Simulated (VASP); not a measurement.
# Ga16As16H (a cell with a defect) in VASP: electric field gradients with PBE

Aim: the electric field gradients of Ga16As16H (a cell with a defect) with PBE.

Everything below comes from runs of VASP 6.6.1. Logs are shortened: lines on timing, memory, paths and dates and some standing lists are left out, and cuts for length are marked.

## Step 1: The cell of the first run

The cell holds a defect, 33 atoms: a = 9.812 Å, b = 9.812 Å, c = 9.812 Å, α = 109.47°, β = 109.47°, γ = 109.47°.

## Step 2: Electric field gradients, PBE, collinear spin

File INCAR:

```
SYSTEM = Ga16As16H
ALGO = Normal ; EDIFF = 1E-8
ENCUT = 400 ; GGA = PE
GGA_COMPAT = .FALSE. ; ISIF = 2
ISMEAR = -1 ; ISPIN = 2
LASPH = .TRUE. ; LCHARG = .FALSE.
LEFG = .TRUE. ; LORBIT = 11
LREAL = .FALSE. ; LWAVE = .FALSE.
MAGMOM = 0.01 0.01 0.01 0.01 0.01 0.01 0.01 0.01 0.01 0.01 0.01 0.01 0.01 0.01 0.01 0.01 0.03 0.04 0.03 0.04 0.03 0.03 0.05 0.05 0.05 0.04 0.05 0.04 0.05 0.03 0.03 0.05 0.56 ; NBANDS = 170
NELECT = 288.0 ; NELM = 200
NUPDOWN = 2.0 ; PREC = Accurate
SIGMA = 0.01
```

File KPOINTS:

```
Automatic mesh
0
Gamma
  1 1 1
  0.25 0.25 0.25
```

File POSCAR:

```
Ga16As16H
1.0
   -5.6649742041      5.6649742041     -5.6649742041
    5.6649742041      5.6649742041      5.6649742041
    5.6649742041     -5.6649742041     -5.6649742041
Ga As H
16 16 1
Direct
    0.0013236167     -0.0003371218      0.0000000000
   -0.0013236167      0.2486763833      0.7483392615
   -0.0013236167      0.4983392615      0.4986763833
    0.0013236167      0.7500000000      0.2496628782
    0.2503371218      0.0016607385      0.7503371218
    0.2483392615      0.2486763833      0.4986763833
    0.2503371218      0.5003371218      0.2516607385
    0.2541953045      0.7500000000      0.0000000000
    0.5000000000     -0.0003371218      0.5013236167
    0.5000000000      0.2513236167      0.2496628782
    0.5000000000      0.5041953045      0.0000000000
    0.5000000000      0.7500000000      0.7541953045
    0.7458046955     -0.0041953045      0.2458046955
    0.7496628782      0.2513236167      0.0000000000
    0.7516607385      0.5003371218      0.7503371218
    0.7496628782      0.7500000000      0.5013236167
    0.0000000000      0.0000000000      0.7500000000
   -0.0017276373      0.2482723627      0.4982723627
    0.0000000000      0.5000000000      0.2500000000
    0.0017276373      0.7500000000      0.0000000000
    0.2500000000      0.0000000000      0.5000000000
    0.2500000000      0.2500000000      0.2500000000
    0.2481998141      0.4981998141      0.0000000000
    0.2481998141      0.7500000000      0.7481998141
    0.5000000000      0.0018001859      0.2518001859
    0.5000000000      0.2517276373      0.0000000000
    0.5000000000      0.4981998141      0.7481998141
    0.5000000000      0.7500000000      0.5017276373
    0.7518001859      0.0018001859      0.0000000000
    0.7500000000      0.2500000000      0.7500000000
    0.7500000000      0.5000000000      0.5000000000
    0.7518001859      0.7500000000      0.2518001859
    0.5000000000      0.7500000000      0.0000000000
```

Potentials or basis: VASP PAW PBE potentials, release 64 (Ga_d, As, H).

On the command line:

```
$ cat potpaw_PBE.64/Ga_d/POTCAR potpaw_PBE.64/As/POTCAR potpaw_PBE.64/H/POTCAR > POTCAR
$ mpirun -np 1 vasp_std > vasp.out
```

OUTCAR:

```text
SYSTEM = Ga16As16H
   EDIFF = 1E-8
   ENCUT = 400
   GGA = PE
   ISIF = 2
   ISMEAR = -1
   ISPIN = 2
   LASPH = .TRUE.
   LORBIT = 11
   LREAL = .FALSE.
   NELECT = 288.0
   NELM = 200
   NUPDOWN = 2.0
   PREC = Accurate

 ion  position               nearest neighbor table
   1  0.001  1.000  0.000-  17 2.45  22 2.45  20 2.45  29 2.46
   2  0.999  0.249  0.748-  17 2.45  30 2.45  18 2.45  23 2.46
   3  0.999  0.498  0.499-  19 2.45  31 2.45  18 2.45  24 2.46
   4  0.001  0.750  0.250-  19 2.45  21 2.45  20 2.45  32 2.46
   5  0.250  0.002  0.750-  17 2.45  21 2.45  26 2.45  24 2.46
   6  0.248  0.249  0.499-  21 2.45  22 2.45  18 2.45  27 2.46
[... 24 lines left out ...]
  31  0.750  0.500  0.500-   3 2.45  10 2.45  15 2.45  16 2.45
  32  0.752  0.750  0.252-  11 2.45  13 2.45   4 2.46  16 2.46
  33  0.500  0.750  0.000-

  LATTYP: Found a body centered cubic cell.
 ALAT       =    11.3299484082

  Lattice vectors:

 A1 = (  -5.6649742041,   5.6649742041,  -5.6649742041)
 A2 = (   5.6649742041,   5.6649742041,   5.6649742041)
 A3 = (   5.6649742041,  -5.6649742041,  -5.6649742041)

Analysis of symmetry for initial positions (statically):
=====================================================================
 Subroutine PRICEL returns:
 Original cell was already a primitive cell.

 Routine SETGRP: Setting up the symmetry group for a
 body centered cubic supercell.

 Subroutine GETGRP returns: Found 24 space group operations
 (whereof  2 operations were pure point group operations)
 out of a pool of 48 trial point group operations.

The static configuration has the point symmetry C_1h.
 The point group associated with its full space group is T_d .

Analysis of symmetry for dynamics (positions and initial velocities):
=====================================================================
 Subroutine PRICEL returns:
 Original cell was already a primitive cell.

 Routine SETGRP: Setting up the symmetry group for a
 body centered cubic supercell.

 Subroutine GETGRP returns: Found 24 space group operations
 (whereof  2 operations were pure point group operations)
 out of a pool of 48 trial point group operations.

The dynamic configuration has the point symmetry C_1h.
 The point group associated with its full space group is T_d .

Analysis of structural, dynamic, and magnetic symmetry:
=====================================================================
 Subroutine PRICEL returns:
 Original cell was already a primitive cell.

 Routine SETGRP: Setting up the symmetry group for a
 body centered cubic supercell.

 Subroutine GETGRP returns: Found 24 space group operations
 (whereof  2 operations were pure point group operations)
 out of a pool of 48 trial point group operations.

The overall configuration has the point symmetry C_1h.
 The point group associated with its full space group is T_d .

 Subroutine INISYM returns: Found 24 space group operations
 (whereof  2 operations are pure point group operations),
 and found     1 'primitive' translations

----------------------------------------------------------------------------------------

                                     Primitive cell

  volume of cell :     727.1999

  direct lattice vectors                    reciprocal lattice vectors
    -5.664974204  5.664974204 -5.664974204     0.000000000  0.088261655 -0.088261655
     5.664974204  5.664974204  5.664974204     0.088261655  0.088261655  0.000000000
     5.664974204 -5.664974204 -5.664974204     0.088261655  0.000000000 -0.088261655

  length of vectors
     9.812023145  9.812023145  9.812023145     0.124820830  0.124820830  0.124820830
[... 152 lines left out ...]
  volume of cell :      727.20
 maximum number of plane-waves:     13172
 NGX is ok and might be reduce to    64
   NGX = 31   NGY = 31   NGZ = 31

 number of electron     288.0000048 magnetization       2.0000019

 Free energy of the ion-electron system (eV)
  ---------------------------------------------------
  ext. energy  EPLUGINS =         0.00000000
  ---------------------------------------------------
  free energy    TOTEN  =      -134.12915948 eV

  energy without entropy =     -134.10073785  energy(sigma->0) =     -134.11494867

 E-fermi :   3.2964     XC(G=0):  -9.5445

 val. band max:        3.2820106431   @ k =   0.2500   0.2500   0.2500
 cond. band min:       3.9088879084   @ k =   0.2500   0.2500   0.2500
 fundamental gap:      0.6268772653
 Fermi energy:         3.4959773020

 spin component 1

 k-point     1 :       0.2500    0.2500    0.2500
  band No.  band energies     occupation
      1     -11.0053      1.00000
      2     -11.0053      1.00000
      3     -11.0044      1.00000
      4     -11.0044      1.00000
      5     -11.0044      1.00000
      6     -11.0033      1.00000
[... 148 lines left out ...]
    155       6.1170      0.00000
    156       6.1293      0.00000
 Fermi energy:         3.2964285650

 spin component 2

 k-point     1 :       0.2500    0.2500    0.2500
  band No.  band energies     occupation
      1     -10.9957      1.00000
      2     -10.9957      1.00000
      3     -10.9956      1.00000
      4     -10.9956      1.00000
      5     -10.9956      1.00000
      6     -10.9933      1.00000
[... 148 lines left out ...]
    155       6.1503      0.00000
    156       6.1583      0.00000
 [bands above 156 left out]

------------------------ aborting loop because EDIFF is reached ----------------------------------------

  FORCE on cell =-STRESS in cart. coord.  units (eV):
  Direction    XX          YY          ZZ          XY          YZ          ZX
  --------------------------------------------------------------------------------------
  -------------------------------------------------------------------------------------
  Total        6.5783561      6.5783561      6.5783561      0.0000000      0.0000000     -0.0000000
  in kB       14.4935295     14.4935295     14.4935295      0.0000000      0.0000000     -0.0000000
  external PRESSURE =      14.4935295 kB  Pullay stress =       0.0000000 kB

 VOLUME and BASIS-vectors are now :
 -----------------------------------------------------------------------------
  energy-cutoff  :      400.00
  volume of cell :      727.20
      direct lattice vectors                 reciprocal lattice vectors
    -5.664974204  5.664974204 -5.664974204     0.000000000  0.088261655 -0.088261655
     5.664974204  5.664974204  5.664974204     0.088261655  0.088261655  0.000000000
     5.664974204 -5.664974204 -5.664974204     0.088261655  0.000000000 -0.088261655

 POSITION                                       TOTAL-FORCE (eV/Angst)
 -----------------------------------------------------------------------------------
      5.65557      5.67056      5.65557        -0.009942      0.018090     -0.009942
     -0.00941      2.82690     -8.48805        -0.009942     -0.018090      0.009942
     -0.00941      5.65557     -5.65939        -0.009942     -0.009942      0.018090
      5.65557      2.84190      2.82690        -0.009942      0.009942     -0.018090
      2.84190     -2.82308     -5.65939         0.009942      0.009942      0.018090
      2.82690     -0.00941     -2.82308        -0.018090     -0.009942      0.009942
[... 25 lines left out ...]
      1.41624      7.08122     -1.43664         0.000000     -0.000000      0.003096
      1.41624      7.08122      1.41624         0.000000     -0.000000      0.000000
 -----------------------------------------------------------------------------------
    total drift:                               -0.000015     -0.000020      0.000015

  FREE ENERGIE OF THE ION-ELECTRON SYSTEM (eV)
  ---------------------------------------------------
  free  energy   TOTEN  =      -134.1291594766 eV

  energy  without entropy=     -134.1007378536  energy(sigma->0) =     -134.11494867

 Electric field gradients (V/A^2)
---------------------------------------------------------------------
 ion       V_xx      V_yy      V_zz      V_xy      V_xz      V_yz
---------------------------------------------------------------------
   1       0.040    -0.077     0.038    -3.031     1.909    -3.051
   2       0.038    -0.076     0.038     3.048    -1.926    -3.048
   3       0.038     0.038    -0.076     1.926    -3.048    -3.048
   4       0.040     0.038    -0.077    -1.909     3.031    -3.051
   5       0.038     0.038    -0.075     1.927     3.032     3.032
   6      -0.076     0.038     0.038     3.048    -3.048    -1.926
[... 25 lines left out ...]
  32      -3.259    -3.259     6.517     2.058     0.001     0.001
  33      -0.000     0.000     0.000    -0.002     0.002     0.002
---------------------------------------------------------------------

 Electric field gradients after diagonalization (V/A^2)
 (convention: |V_zz| > |V_xx| > |V_yy|)
----------------------------------------------------------------------
 ion       V_xx      V_yy      V_zz     asymmetry (V_yy - V_xx)/ V_zz
----------------------------------------------------------------------
   1      -3.483    -1.870     5.354       0.301
   2      -3.486    -1.888     5.374       0.298
   3      -3.486    -1.888     5.374       0.298
   4      -3.483    -1.870     5.354       0.301
   5      -3.463    -1.890     5.353       0.294
   6      -3.486    -1.888     5.374       0.298
[... 25 lines left out ...]
  32      -5.316    -1.201     6.517       0.631
  33       0.002     0.002    -0.004       0.000
----------------------------------------------------------------------

           NMR quadrupolar parameters

 Cq : quadrupolar parameter    Cq=e*Q*V_zz/h
 eta: asymmetry parameters     (V_yy - V_xx)/ V_zz
 Q  : nuclear electric quadrupole moment in mb (millibarn)
----------------------------------------------------------------------
 ion       Cq(MHz)       eta       Q (mb)
----------------------------------------------------------------------
   1       0.013       0.301       1.000
   2       0.013       0.298       1.000
   3       0.013       0.298       1.000
   4       0.013       0.301       1.000
   5       0.013       0.294       1.000
   6       0.013       0.298       1.000
[... 25 lines left out ...]
  32       0.016       0.631       1.000
  33      -0.000       0.000       1.000
----------------------------------------------------------------------

 total charge

# of ion       s       p       d       tot
------------------------------------------
    1        0.867   0.796   9.994  11.658
    2        0.867   0.796   9.994  11.658
    3        0.867   0.796   9.994  11.658
    4        0.867   0.796   9.994  11.658
    5        0.867   0.796   9.994  11.658
    6        0.867   0.796   9.994  11.658
[... 25 lines left out ...]
   32        1.203   1.595   0.030   2.828
   33        0.409   0.006   0.000   0.415
--------------------------------------------------
tot         33.487  38.315 160.388 232.189

 magnetization (x)

# of ion       s       p       d       tot
------------------------------------------
    1        0.001   0.010   0.003   0.014
    2        0.001   0.010   0.003   0.014
    3        0.001   0.010   0.003   0.014
    4        0.001   0.010   0.003   0.014
    5        0.001   0.010   0.003   0.014
    6        0.001   0.010   0.003   0.014
[... 25 lines left out ...]
   32        0.003   0.045   0.001   0.050
   33        0.262   0.001   0.000   0.263
--------------------------------------------------
tot          0.318   0.717   0.082   1.116
```

Run time: 24 min. Hardware: 1 thread of Intel Xeon 8259CL, shared host; peak memory 0.82 GiB.

What came out:

```yaml
Free_energy: -134.1292 eV
Largest_force: 0.023 eV/Å
Net_moment: 2.00 μB per cell
Site_moments: Ga +0.01, +0.02 (each value once); As +0.03, +0.04, +0.05 (each value once); H +0.26 μB
Largest_electric_field_gradient_by_atom: Ga +5.4, +11.4 (each value once); As +5.5, +10.4, +6.5 (each value once); H -0.0 V/Å²
Valence_electrons_inside_the_program's_atomic_spheres: Ga 11.66, 11.65 (each value once); As 2.83; H 0.41
```

Forces on the atoms (eV/Å):
```
Ga  -0.010  0.018 -0.010
Ga  -0.010 -0.018  0.010
Ga  -0.010 -0.010  0.018
Ga  -0.010  0.010 -0.018
Ga   0.010  0.010  0.018
Ga  -0.018 -0.010  0.010
Ga   0.010 -0.018 -0.010
Ga   0.004 -0.004  0.004
Ga   0.018 -0.010 -0.010
Ga   0.018  0.010  0.010
Ga  -0.004 -0.004 -0.004
Ga  -0.004  0.004  0.004
Ga   0.004  0.004 -0.004
Ga   0.010  0.018  0.010
Ga  -0.018  0.010 -0.010
Ga   0.010 -0.010 -0.018
As   0.000  0.000  0.000
As   0.008  0.008 -0.008
As   0.000  0.000  0.000
As   0.008 -0.008  0.008
As   0.000  0.000  0.000
As   0.000  0.000  0.000
As   0.000  0.003  0.000
As   0.000  0.000 -0.003
As  -0.003  0.000  0.000
As  -0.008 -0.008 -0.008
As   0.003  0.000  0.000
As  -0.008  0.008  0.008
As   0.000 -0.003  0.000
As   0.000  0.000  0.000
As   0.000  0.000  0.000
As   0.000  0.000  0.003
H    0.000  0.000  0.000
```

Electric field gradients, principal values (V/Å²):
```csv
atom,least,middle,greatest (by size)
1 Ga,-1.870,-3.483,5.354
2 Ga,-1.888,-3.486,5.374
3 Ga,-1.888,-3.486,5.374
4 Ga,-1.870,-3.483,5.354
5 Ga,-1.890,-3.463,5.353
6 Ga,-1.888,-3.486,5.374
7 Ga,-1.890,-3.463,5.353
8 Ga,-5.686,-5.703,11.389
9 Ga,-1.870,-3.483,5.354
10 Ga,-1.870,-3.483,5.354
11 Ga,-5.686,-5.703,11.389
12 Ga,-5.686,-5.703,11.389
13 Ga,-5.692,-5.692,11.384
14 Ga,-1.870,-3.483,5.354
15 Ga,-1.890,-3.463,5.353
16 Ga,-1.870,-3.483,5.354
17 As,-2.754,-2.760,5.514
18 As,-5.189,-5.189,10.377
19 As,-2.754,-2.760,5.514
20 As,-5.188,-5.193,10.382
21 As,-2.754,-2.760,5.514
22 As,-2.754,-2.760,5.514
23 As,-1.197,-5.321,6.518
24 As,-1.197,-5.321,6.518
25 As,-1.201,-5.316,6.517
26 As,-5.188,-5.193,10.382
27 As,-1.197,-5.321,6.518
28 As,-5.188,-5.193,10.382
29 As,-1.201,-5.316,6.517
30 As,-2.754,-2.760,5.514
31 As,-2.754,-2.760,5.514
32 As,-1.201,-5.316,6.517
33 H,0.002,0.002,-0.004
```

Caveat: the k points lie up to 0.78 Å⁻¹ apart; the cell carries a net charge on a neutralising background, which shifts energy and pressure; the cell is charged against a uniform background, so pressure and absolute levels hang on convention; without QUAD_EFG the Cq values of the log hold for a quadrupole moment of 1 mb, not for the nuclei; the total moment is fixed, so each spin has its own Fermi level and the state may be an excited one.
